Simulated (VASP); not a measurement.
**HoTl3: vacancies and antisites compared**

Which native defect is cheapest in HoTl3, and how does that change with the growth condition? The start is a cell from a database of measured crystal structures.

Calculated with VASP 6.6.1; PBEsol, 4f electrons in the core; plane waves and PAW (Tl, Ho_3), in the first sound run; inputs show where later runs differ.

Report form: the programs' logs are mostly left out.

### 1. The host crystal

Symmetry: Pm-3m, No. 221, cubic system. The conventional cell has a = 4.666 Å, b = 4.666 Å, c = 4.666 Å, α = 90.00°, β = 90.00°, γ = 90.00°. Nearest to Tl lie 8 Tl at 3.30 Å and 4 Ho at 3.30 Å. Nearest to Ho lie 12 Tl at 3.30 Å. Farther neighbours are not listed.

As a file:

```cif
data_structure
_symmetry_space_group_name_H-M 'P 1'
_symmetry_Int_Tables_number 1
_cell_length_a 4.6660
_cell_length_b 4.6660
_cell_length_c 4.6660
_cell_angle_alpha 90.000
_cell_angle_beta 90.000
_cell_angle_gamma 90.000
_cell_volume 101.59
loop_
_atom_site_label
_atom_site_type_symbol
_atom_site_fract_x
_atom_site_fract_y
_atom_site_fract_z
_atom_site_occupancy
Tl1 Tl 0.50000 0.50000 0.00000 1
Tl2 Tl 0.50000 0.00000 0.50000 1
Tl3 Tl 0.00000 0.50000 0.50000 1
Ho4 Ho 0.00000 0.00000 0.00000 1
```

### 2. The host at zero pressure

First cell and atoms are relaxed at a raised cutoff, so that later runs start from this functional's own cell.

INCAR

```
SYSTEM = HoTl3
PREC = Accurate
ENCUT = 350
EDIFF = 1E-06
NELM = 120
ISMEAR = 1
SIGMA = 0.15
LREAL = .FALSE.
ALGO = Normal
GGA = PS
NBANDS = 15
LORBIT = 11
LWAVE = .FALSE.
LCHARG = .FALSE.
KPAR = 8
IBRION = 2
NSW = 40
ISIF = 3
EDIFFG = -0.02
POTIM = 0.4
```

POSCAR

```
HoTl3
1.0
    4.6660000000      0.0000000000      0.0000000000
    0.0000000000      4.6660000000      0.0000000000
    0.0000000000      0.0000000000      4.6660000000
Tl Ho
3 1
Direct
    0.5000000000      0.5000000000      0.0000000000
    0.5000000000      0.0000000000      0.5000000000
    0.0000000000      0.5000000000      0.5000000000
    0.0000000000      0.0000000000      0.0000000000
```

KPOINTS

```
Automatic mesh
0
Gamma
5 5 5
0 0 0
```

The projector-augmented-wave data sets are Tl and Ho_3 (PBE family, release 64).

Launch:

```console
$ mpirun -np 8 vasp_std
```

Wall time 2.2 s (8 MPI ranks of AMD EPYC 9R45, shared host); peak memory 1.1 GiB.

The data set Ho_3 holds the 4f electrons frozen in the core, so no f bands or f moments appear. The k-mesh is coarse for a metal. The PAW data sets were made with PBE, which is usual practice but a small mismatch for other functionals. The data set Tl keeps the semicore shell frozen, which is cheaper and a little less accurate. The run keeps the 48 symmetry operations of its start, so it cannot find a distortion of lower symmetry.

Little changed from the start: no atom moved by 0.005 Å and no cell edge by 0.1 %.

Numbers from this step:

| Item | Value |
| --- | --- |
| electronic cycles | 11 |
| electrons | 18 |
| free energy (TOTEN) | -13.95 eV |
| energy at zero smearing | -13.94 eV |
| Fermi energy | 5.036 eV |
| metallic | yes |

The start already met the threshold, so nothing moved.

### 3. The perfect supercell

System of this step: HoTl3. Symmetry: Pm-3m, No. 221, cubic system. The conventional cell has a = 4.666 Å, b = 4.666 Å, c = 4.666 Å, α = 90.00°, β = 90.00°, γ = 90.00°. Nearest to Tl lie 4 Ho at 3.30 Å and 8 Tl at 3.30 Å. Nearest to Ho lie 12 Tl at 3.30 Å. Farther neighbours are not listed.

The same cell, mesh and cutoff without the defect give the energy to subtract and, in a gapped host, the band edges to count from, so that most errors cancel.

INCAR

```
SYSTEM = HoTl3
PREC = Normal
ENCUT = 300
EDIFF = 1E-05
NELM = 120
ISMEAR = 1
SIGMA = 0.2
LREAL = Auto
ALGO = Fast
GGA = PS
LORBIT = 11
LWAVE = .FALSE.
LCHARG = .FALSE.
KPAR = 4
NCORE = 2
```

POSCAR

```
HoTl3
1.0
    9.3320000000      0.0000000000      0.0000000000
    0.0000000000      9.3320000000      0.0000000000
    0.0000000000      0.0000000000      9.3320000000
Tl Ho
24 8
Direct
    0.2500000000      0.2500000000      0.0000000000
    0.2500000000      0.2500000000      0.5000000000
    0.2500000000      0.7500000000      0.0000000000
    0.2500000000      0.7500000000      0.5000000000
    0.7500000000      0.2500000000      0.0000000000
    0.7500000000      0.2500000000      0.5000000000
    0.7500000000      0.7500000000      0.0000000000
    0.7500000000      0.7500000000      0.5000000000
    0.2500000000      0.0000000000      0.2500000000
    0.2500000000      0.0000000000      0.7500000000
    0.2500000000      0.5000000000      0.2500000000
    0.2500000000      0.5000000000      0.7500000000
    0.7500000000      0.0000000000      0.2500000000
    0.7500000000      0.0000000000      0.7500000000
    0.7500000000      0.5000000000      0.2500000000
    0.7500000000      0.5000000000      0.7500000000
    0.0000000000      0.2500000000      0.2500000000
    0.0000000000      0.2500000000      0.7500000000
    0.0000000000      0.7500000000      0.2500000000
    0.0000000000      0.7500000000      0.7500000000
    0.5000000000      0.2500000000      0.2500000000
    0.5000000000      0.2500000000      0.7500000000
    0.5000000000      0.7500000000      0.2500000000
    0.5000000000      0.7500000000      0.7500000000
    0.0000000000      0.0000000000      0.0000000000
    0.0000000000      0.0000000000      0.5000000000
    0.0000000000      0.5000000000      0.0000000000
    0.0000000000      0.5000000000      0.5000000000
    0.5000000000      0.0000000000      0.0000000000
    0.5000000000      0.0000000000      0.5000000000
    0.5000000000      0.5000000000      0.0000000000
    0.5000000000      0.5000000000      0.5000000000
```

KPOINTS

```
Automatic mesh
0
Monkhorst-Pack
3 3 3
0 0 0
```

Launch:

```console
$ mpirun -np 8 vasp_std
```

Elapsed: 16 s, on 8 MPI ranks; peak memory 1.6 GiB; 2.1 min of CPU time.

Numbers from this step:

- electronic cycles: 22
- electrons: 144
- free energy (TOTEN): -111.8419 eV
- energy at zero smearing: -111.8506 eV
- Fermi energy: 5.216 eV

The host is treated as a metal, as its relaxation found a gap under 0.3 eV or none, and only the neutral defect is run.

### 4. Reference Ho

This step: PBEsol, 4f electrons in the core; plane waves and PAW (Ho_3) (VASP 6.6.1).

System of this step: Ho. It takes space group P6_3/mmc (No. 194, hexagonal). The conventional cell has a = 3.580 Å, b = 3.580 Å, c = 5.621 Å, α = 90.00°, β = 90.00°, γ = 120.00°. Nearest to Ho lie 12 Ho at 3.49 to 3.58 Å.

The reference for Ho is its crystal, relaxed at the cutoff of the large cell.

INCAR

```
SYSTEM = Ho
PREC = Normal
ENCUT = 300
EDIFF = 1E-05
NELM = 120
ISMEAR = 1
SIGMA = 0.1
LREAL = Auto
ALGO = Fast
GGA = PS
NBANDS = 15
LORBIT = 11
LWAVE = .FALSE.
LCHARG = .FALSE.
KPAR = 8
IBRION = 2
NSW = 25
ISIF = 3
EDIFFG = -0.02
POTIM = 0.4
```

POSCAR

```
Ho
1.0
    3.5800000000      0.0000000000      0.0000000000
   -1.7900000000      3.1003709455      0.0000000000
    0.0000000000      0.0000000000      5.6206000000
Ho
2
Direct
    0.0000000000      0.0000000000      0.0000000000
    0.3333333333      0.6666666667      0.5000000000
```

KPOINTS

```
Automatic mesh
0
Gamma
9 9 5
0 0 0
```

Potentials, in the order of the species: Ho_3 (PBE family, release 64).

Launch:

```console
$ mpirun -np 8 vasp_std
```

Run time: 4.2 s. Hardware: 8 MPI ranks; peak memory 0.91 GiB.

The run keeps the 24 symmetry operations of its start, so it cannot find a distortion of lower symmetry.

Relaxation path:

| step | energy less that of the first step (eV) | largest force (eV/Å) | pressure (GPa) | volume (Å³) |
| --- | --- | --- | --- | --- |
| 1 | 0.0000 | 0.0000 | -2.26 | 62.38 |
| 2 | -0.0253 | 0.0000 | -0.26 | 59.26 |
| 3 | -0.0255 | 0.0000 | -0.01 | 58.93 |
| 4 | -0.0255 | 0.0000 | -0.06 | 59.00 |
| 5 | -0.0257 | 0.0000 | -0.06 | 58.96 |
| 6 | -0.0257 | 0.0000 | -0.04 | 58.92 |

| conventional cell, symmetrised | before | after | change |
| --- | --- | --- | --- |
| a (Å) | 3.580 | 3.509 | -2.0 % |
| b (Å) | 3.580 | 3.509 | -2.0 % |
| c (Å) | 5.621 | 5.524 | -1.7 % |
| volume (Å³/atom) | 31.19 | 29.46 | -5.6 % |

The relaxed structure:

```xyz
2
Lattice="3.5093 0.0000 0.0000 -1.7546 3.0391 0.0000 0.0000 0.0000 5.5244" Properties=species:S:1:pos:R:3 pbc="T T T"
Ho    0.0000    0.0000    0.0000
Ho    0.0000    2.0261    2.7622
```

Numbers from this step:

```
electronic cycles       : 36
electrons               : 18
free energy (TOTEN)     : -9.882 eV
energy at zero smearing : -9.883 eV
Fermi energy            : 3.111 eV
```

The run ended after 6 ionic steps, 0.026 eV below its first step, once forces and stress met EDIFFG = -0.02.

Energy at zero smearing: -9.88309 eV.

### 5. Reference Tl

This step: PBEsol; plane waves and PAW (Tl) (VASP 6.6.1).

System of this step: Tl. The structure is hexagonal, space group P6_3/mmc (No. 194). Conventional cell: a = 3.460 Å, b = 3.460 Å, c = 5.533 Å, α = 90.00°, β = 90.00°, γ = 120.00°. Nearest to Tl lie 12 Tl at 3.41 to 3.46 Å.

The reference for Tl is its crystal, relaxed at the cutoff of the large cell.

INCAR: that of step 4 with these lines changed.

```diff
@@ -1,2 +1,2 @@
-SYSTEM = Ho
+SYSTEM = Tl
 PREC = Normal
@@ -10,3 +10,3 @@
 GGA = PS
-NBANDS = 15
+NBANDS = 9
 LORBIT = 11
```

POSCAR

```
Tl
1.0
    3.4600000000      0.0000000000      0.0000000000
   -1.7300000000      2.9964478971      0.0000000000
    0.0000000000      0.0000000000      5.5325400000
Tl
2
Direct
    0.0000000000      0.0000000000      0.0000000000
    0.3333333333      0.6666666667      0.5000000000
```

KPOINTS is that of step 4.

The projector-augmented-wave data sets are Tl (PBE family, release 64).

Launch:

```console
$ mpirun -np 8 vasp_std
```

It took 3 s on 8 MPI ranks; peak memory 0.85 GiB; 20 s of CPU time.

The steps of the relaxation:

| step | energy less that of the first step (eV) | largest force (eV/Å) | pressure (GPa) | volume (Å³) |
| --- | --- | --- | --- | --- |
| 1 | 0.0000 | 0.0000 | -0.03 | 57.36 |
| 2 | -0.0016 | 0.0000 | -0.04 | 57.33 |
| 3 | -0.0058 | 0.0000 | -0.08 | 57.23 |
| 4 | -0.0093 | 0.0000 | 0.01 | 56.97 |
| 5 | -0.0096 | 0.0000 | -0.05 | 57.07 |
| 6 | -0.0097 | 0.0000 | -0.04 | 57.04 |

| conventional cell, symmetrised | before | after | change |
| --- | --- | --- | --- |
| a (Å) | 3.460 | 3.385 | -2.2 % |
| b (Å) | 3.460 | 3.385 | -2.2 % |
| c (Å) | 5.533 | 5.748 | +3.9 % |
| volume (Å³/atom) | 28.68 | 28.52 | -0.6 % |

The relaxed structure:

```cif
data_structure
_symmetry_space_group_name_H-M 'P 1'
_symmetry_Int_Tables_number 1
_cell_length_a 3.3851
_cell_length_b 3.3851
_cell_length_c 5.7476
_cell_angle_alpha 90.000
_cell_angle_beta 90.000
_cell_angle_gamma 120.000
_cell_volume 57.04
loop_
_atom_site_label
_atom_site_type_symbol
_atom_site_fract_x
_atom_site_fract_y
_atom_site_fract_z
_atom_site_occupancy
Tl1 Tl 0.00000 0.00000 0.00000 1
Tl2 Tl 0.33333 0.66667 0.50000 1
```

This step gave:

| Quantity | Value |
| --- | --- |
| electronic cycles | 32 |
| electrons | 6 |
| free energy (TOTEN) | -5.278 eV |
| energy at zero smearing | -5.277 eV |
| Fermi energy | 4.423 eV |

The run ended after 6 ionic steps, 0.010 eV below its first step, once forces and stress met EDIFFG = -0.02.

Energy at zero smearing: -5.27739 eV.

### 6. The defect cell, 31 atoms, defect Ho vacancy

This step: PBEsol, 4f electrons in the core; plane waves and PAW (Tl, Ho_3) (VASP 6.6.1).

System of this step: Ho7Tl24. The cell holds 31 atoms: 24 Tl and 7 Ho. Cell: a = 9.332 Å, b = 9.332 Å, c = 9.332 Å, α = 90.0°, β = 90.0°, γ = 90.0°. It derives from HoTl3. Nearest the centre at fractional (0.000, 0.000, 0.000): Tl1 at 3.30 Å, Tl3 at 3.30 Å, Tl7 at 3.30 Å, Tl5 at 3.30 Å, Tl13 at 3.30 Å, Tl14 at 3.30 Å, Tl10 at 3.30 Å, Tl9 at 3.30 Å.

The host is treated as a metal, since its gap is under 0.3 eV or closed. The run keeps 48 symmetry operations, which cuts the number of k-points but bars distortions that break them. The atoms relax at the host's fixed cell.

INCAR

```
SYSTEM = Ho7Tl24
PREC = Normal
ENCUT = 300
EDIFF = 1E-05
NELM = 120
ISMEAR = 1
SIGMA = 0.2
LREAL = Auto
ALGO = Fast
GGA = PS
LORBIT = 11
LWAVE = .FALSE.
LCHARG = .TRUE.
KPAR = 4
NCORE = 2
IBRION = 2
NSW = 50
ISIF = 2
EDIFFG = -0.03
POTIM = 0.4
MAXMIX = 40
ISYM = 2
```

POSCAR

```
Ho7Tl24
1.0
    9.3320000000      0.0000000000      0.0000000000
    0.0000000000      9.3320000000      0.0000000000
    0.0000000000      0.0000000000      9.3320000000
Tl Ho
24 7
Direct
    0.2500000000      0.2500000000      0.0000000000
    0.2500000000      0.2500000000      0.5000000000
    0.2500000000      0.7500000000      0.0000000000
    0.2500000000      0.7500000000      0.5000000000
    0.7500000000      0.2500000000      0.0000000000
    0.7500000000      0.2500000000      0.5000000000
    0.7500000000      0.7500000000      0.0000000000
    0.7500000000      0.7500000000      0.5000000000
    0.2500000000      0.0000000000      0.2500000000
    0.2500000000      0.0000000000      0.7500000000
    0.2500000000      0.5000000000      0.2500000000
    0.2500000000      0.5000000000      0.7500000000
    0.7500000000      0.0000000000      0.2500000000
    0.7500000000      0.0000000000      0.7500000000
    0.7500000000      0.5000000000      0.2500000000
    0.7500000000      0.5000000000      0.7500000000
    0.0000000000      0.2500000000      0.2500000000
    0.0000000000      0.2500000000      0.7500000000
    0.0000000000      0.7500000000      0.2500000000
    0.0000000000      0.7500000000      0.7500000000
    0.5000000000      0.2500000000      0.2500000000
    0.5000000000      0.2500000000      0.7500000000
    0.5000000000      0.7500000000      0.2500000000
    0.5000000000      0.7500000000      0.7500000000
    0.0000000000      0.0000000000      0.5000000000
    0.0000000000      0.5000000000      0.0000000000
    0.0000000000      0.5000000000      0.5000000000
    0.5000000000      0.0000000000      0.0000000000
    0.5000000000      0.0000000000      0.5000000000
    0.5000000000      0.5000000000      0.0000000000
    0.5000000000      0.5000000000      0.5000000000
```

KPOINTS

```
Automatic mesh
0
Monkhorst-Pack
3 3 3
0 0 0
```

Potentials, in the order of the species: Tl and Ho_3 (PBE family, release 64).

Launch:

```console
$ mpirun -np 8 vasp_std
```

Wall time 92 s (8 MPI ranks); peak memory 1.8 GiB; 12 min of CPU time.

This run has no spin polarisation. Its electron count is odd, so without a moment it is a metal by construction.

Step by step:

| step | energy less that of the first step (eV) | largest force (eV/Å) |
| --- | --- | --- |
| 1 | 0.0000 | 0.3035 |
| 2 | -0.0396 | 0.2590 |
| 3 | -0.1186 | 0.1135 |
| 4 | -0.0945 | 0.1757 |
| 5 | -0.1385 | 0.0710 |
| 6 | -0.1388 | 0.0724 |
| 7 | -0.1427 | 0.0405 |
| 8 | -0.1442 | 0.0039 |

The atoms that moved most (Å):

| atom | dx | dy | dz | length |
| --- | --- | --- | --- | --- |
| Tl1 | -0.056 | -0.056 | 0.000 | 0.079 |
| Tl3 | -0.056 | 0.056 | 0.000 | 0.079 |
| Tl7 | 0.056 | 0.056 | 0.000 | 0.079 |
| Tl5 | 0.056 | -0.056 | 0.000 | 0.079 |
| Tl13 | 0.056 | 0.000 | -0.056 | 0.079 |
| Tl14 | 0.056 | 0.000 | 0.056 | 0.079 |
| Tl10 | -0.056 | 0.000 | 0.056 | 0.079 |
| Tl9 | -0.056 | 0.000 | -0.056 | 0.079 |

The relaxed structure:

```xyz
31
Lattice="9.3320 0.0000 0.0000 0.0000 9.3320 0.0000 0.0000 0.0000 9.3320" Properties=species:S:1:pos:R:3 pbc="T T T"
Tl    2.2770    2.2770    0.0000
Tl    2.3235    2.3235    4.6660
Tl    2.2770    7.0550    0.0000
Tl    2.3235    7.0085    4.6660
Tl    7.0550    2.2770    0.0000
Tl    7.0085    2.3235    4.6660
Tl    7.0550    7.0550    0.0000
Tl    7.0085    7.0085    4.6660
Tl    2.2770    0.0000    2.2770
Tl    2.2770    0.0000    7.0550
Tl    2.3235    4.6660    2.3235
Tl    2.3235    4.6660    7.0085
Tl    7.0550    0.0000    2.2770
Tl    7.0550    0.0000    7.0550
Tl    7.0085    4.6660    2.3235
Tl    7.0085    4.6660    7.0085
Tl    0.0000    2.2770    2.2770
Tl    0.0000    2.2770    7.0550
Tl    0.0000    7.0550    2.2770
Tl    0.0000    7.0550    7.0550
Tl    4.6660    2.3235    2.3235
Tl    4.6660    2.3235    7.0085
Tl    4.6660    7.0085    2.3235
Tl    4.6660    7.0085    7.0085
Ho    0.0000    0.0000    4.6660
Ho    0.0000    4.6660    0.0000
Ho    0.0000    4.6660    4.6660
Ho    4.6660    0.0000    0.0000
Ho    4.6660    0.0000    4.6660
Ho    4.6660    4.6660    0.0000
Ho    4.6660    4.6660    4.6660
```

This step gave:

```yaml
electronic_cycles: 147
electrons: 135
free_energy_toten: -104.8976 eV
energy_at_zero_smearing: -104.9025 eV
fermi_energy: 4.853 eV
```

Valence density in the ac plane at fractional y = 0.000, through the centre, with atoms of Tl and Ho within 0.45 Å of it. It is the smooth field of the valence electrons, not physical close to the nuclei.

Ten steps, logarithmic in the rise over the least value, from '_' (0.0 e/Å³) to '@' (2.8 e/Å³), each cell a mean:
```
........::::::------**%%@@@@@@##==----::::::........
........::----------==##%%%%##**==--------::::......
....::::----======----==++++++==--========----::....
..::::--============------------============----::..
::::--====--::--====------------====--::--====--::::
::::--====::__..--==------::----====--__..--====--::
::----====--::::====------------====--::::--====----
------==============--------------============------
====----==========------======------==========----==
##**++--------------==++####**++--------------==++##
@@%%##==------------++##@@@@%%**==------------++##@@
@@@@##++----::------**%%@@@@@@##++----::::----**%%@@
@@@@##==------------**%%@@@@@@##==------------**%%@@
%%##**==------------==##%%%%##**==------------++##%%
++++==----====--------==++++++==------====------==++
------============----------------============------
------====------====------------======----======----
::----====::__::--==------::----====--....--====--::
::::--====--..::--==------------====--..::--==----::
::::::--====----====------------======----====--::::
....::----==========----======----==========--::::..
......::::----------==++####**++------------::::....
........::::--------++##@@@@%%##==------::::::......
..........::::::----**%%@@@@@@##++----::::::........
```
Columns run along a (9.3 Å), rows up along c (9.3 Å). Atoms in or near the plane, at fractional coordinates: Tl at (0.24, 0.24), Tl at (0.24, 0.76), Tl at (0.76, 0.24), Tl at (0.76, 0.76), Ho at (0.00, 0.50), Ho at (0.50, 0.00), Ho at (0.50, 0.50).

The run ended after 8 ionic steps, 0.144 eV below its first step, once the forces on the free atoms met EDIFFG = -0.03.

The 12 first neighbours (Tl) lie 3.30 Å from the site in the perfect crystal and 3.22 Å on average after the relaxation (-2.4 %).

### 7. Energies of this defect, 31 atoms, defect vacancy, element Ho

This step: point defect, PBEsol; plane waves and PAW (VASP 6.6.1).

No new run; the numbers come from the runs before.

This step gave:

```
formation energy of the neutral defect : 2.007 eV
host formation enthalpy                : -0.2809 eV/atom
```

Formation energy:

| formation energy (eV) | largest move (Å) |
| --- | --- |
| 2.007 | 0.07919 |

The formation energy is the energy of the relaxed defect cell less that of the perfect cell, with each removed atom booked to its reference and each added atom taken from it.

References, in eV an atom: Ho -4.942 (crystal P6_3/mmc) and Tl -2.639 (crystal P6_3/mmc). They were run at the supercell's cutoff and functional, without U, and count each element from its own phase.

[end of part 1 of 2]

[Lines on the potential files, build, host, timing and source positions are cut from VASP's logs without a mark.]

[Logs are printed without paths, hosts, clocks, repeated set-up lines and the standing remarks that a program may print on its own settings, such as how far it seeks lower states.]

[Hosts, paths, dates, database ids (printed as entryN), source tags and the programs' standing remarks are cut or masked in the printed files.]

[Runs that stopped without an error message from VASP are left out.]

[In band tables of VASP the shares of atoms and orbitals are scaled to a sum of 1 inside the atoms' spheres.]
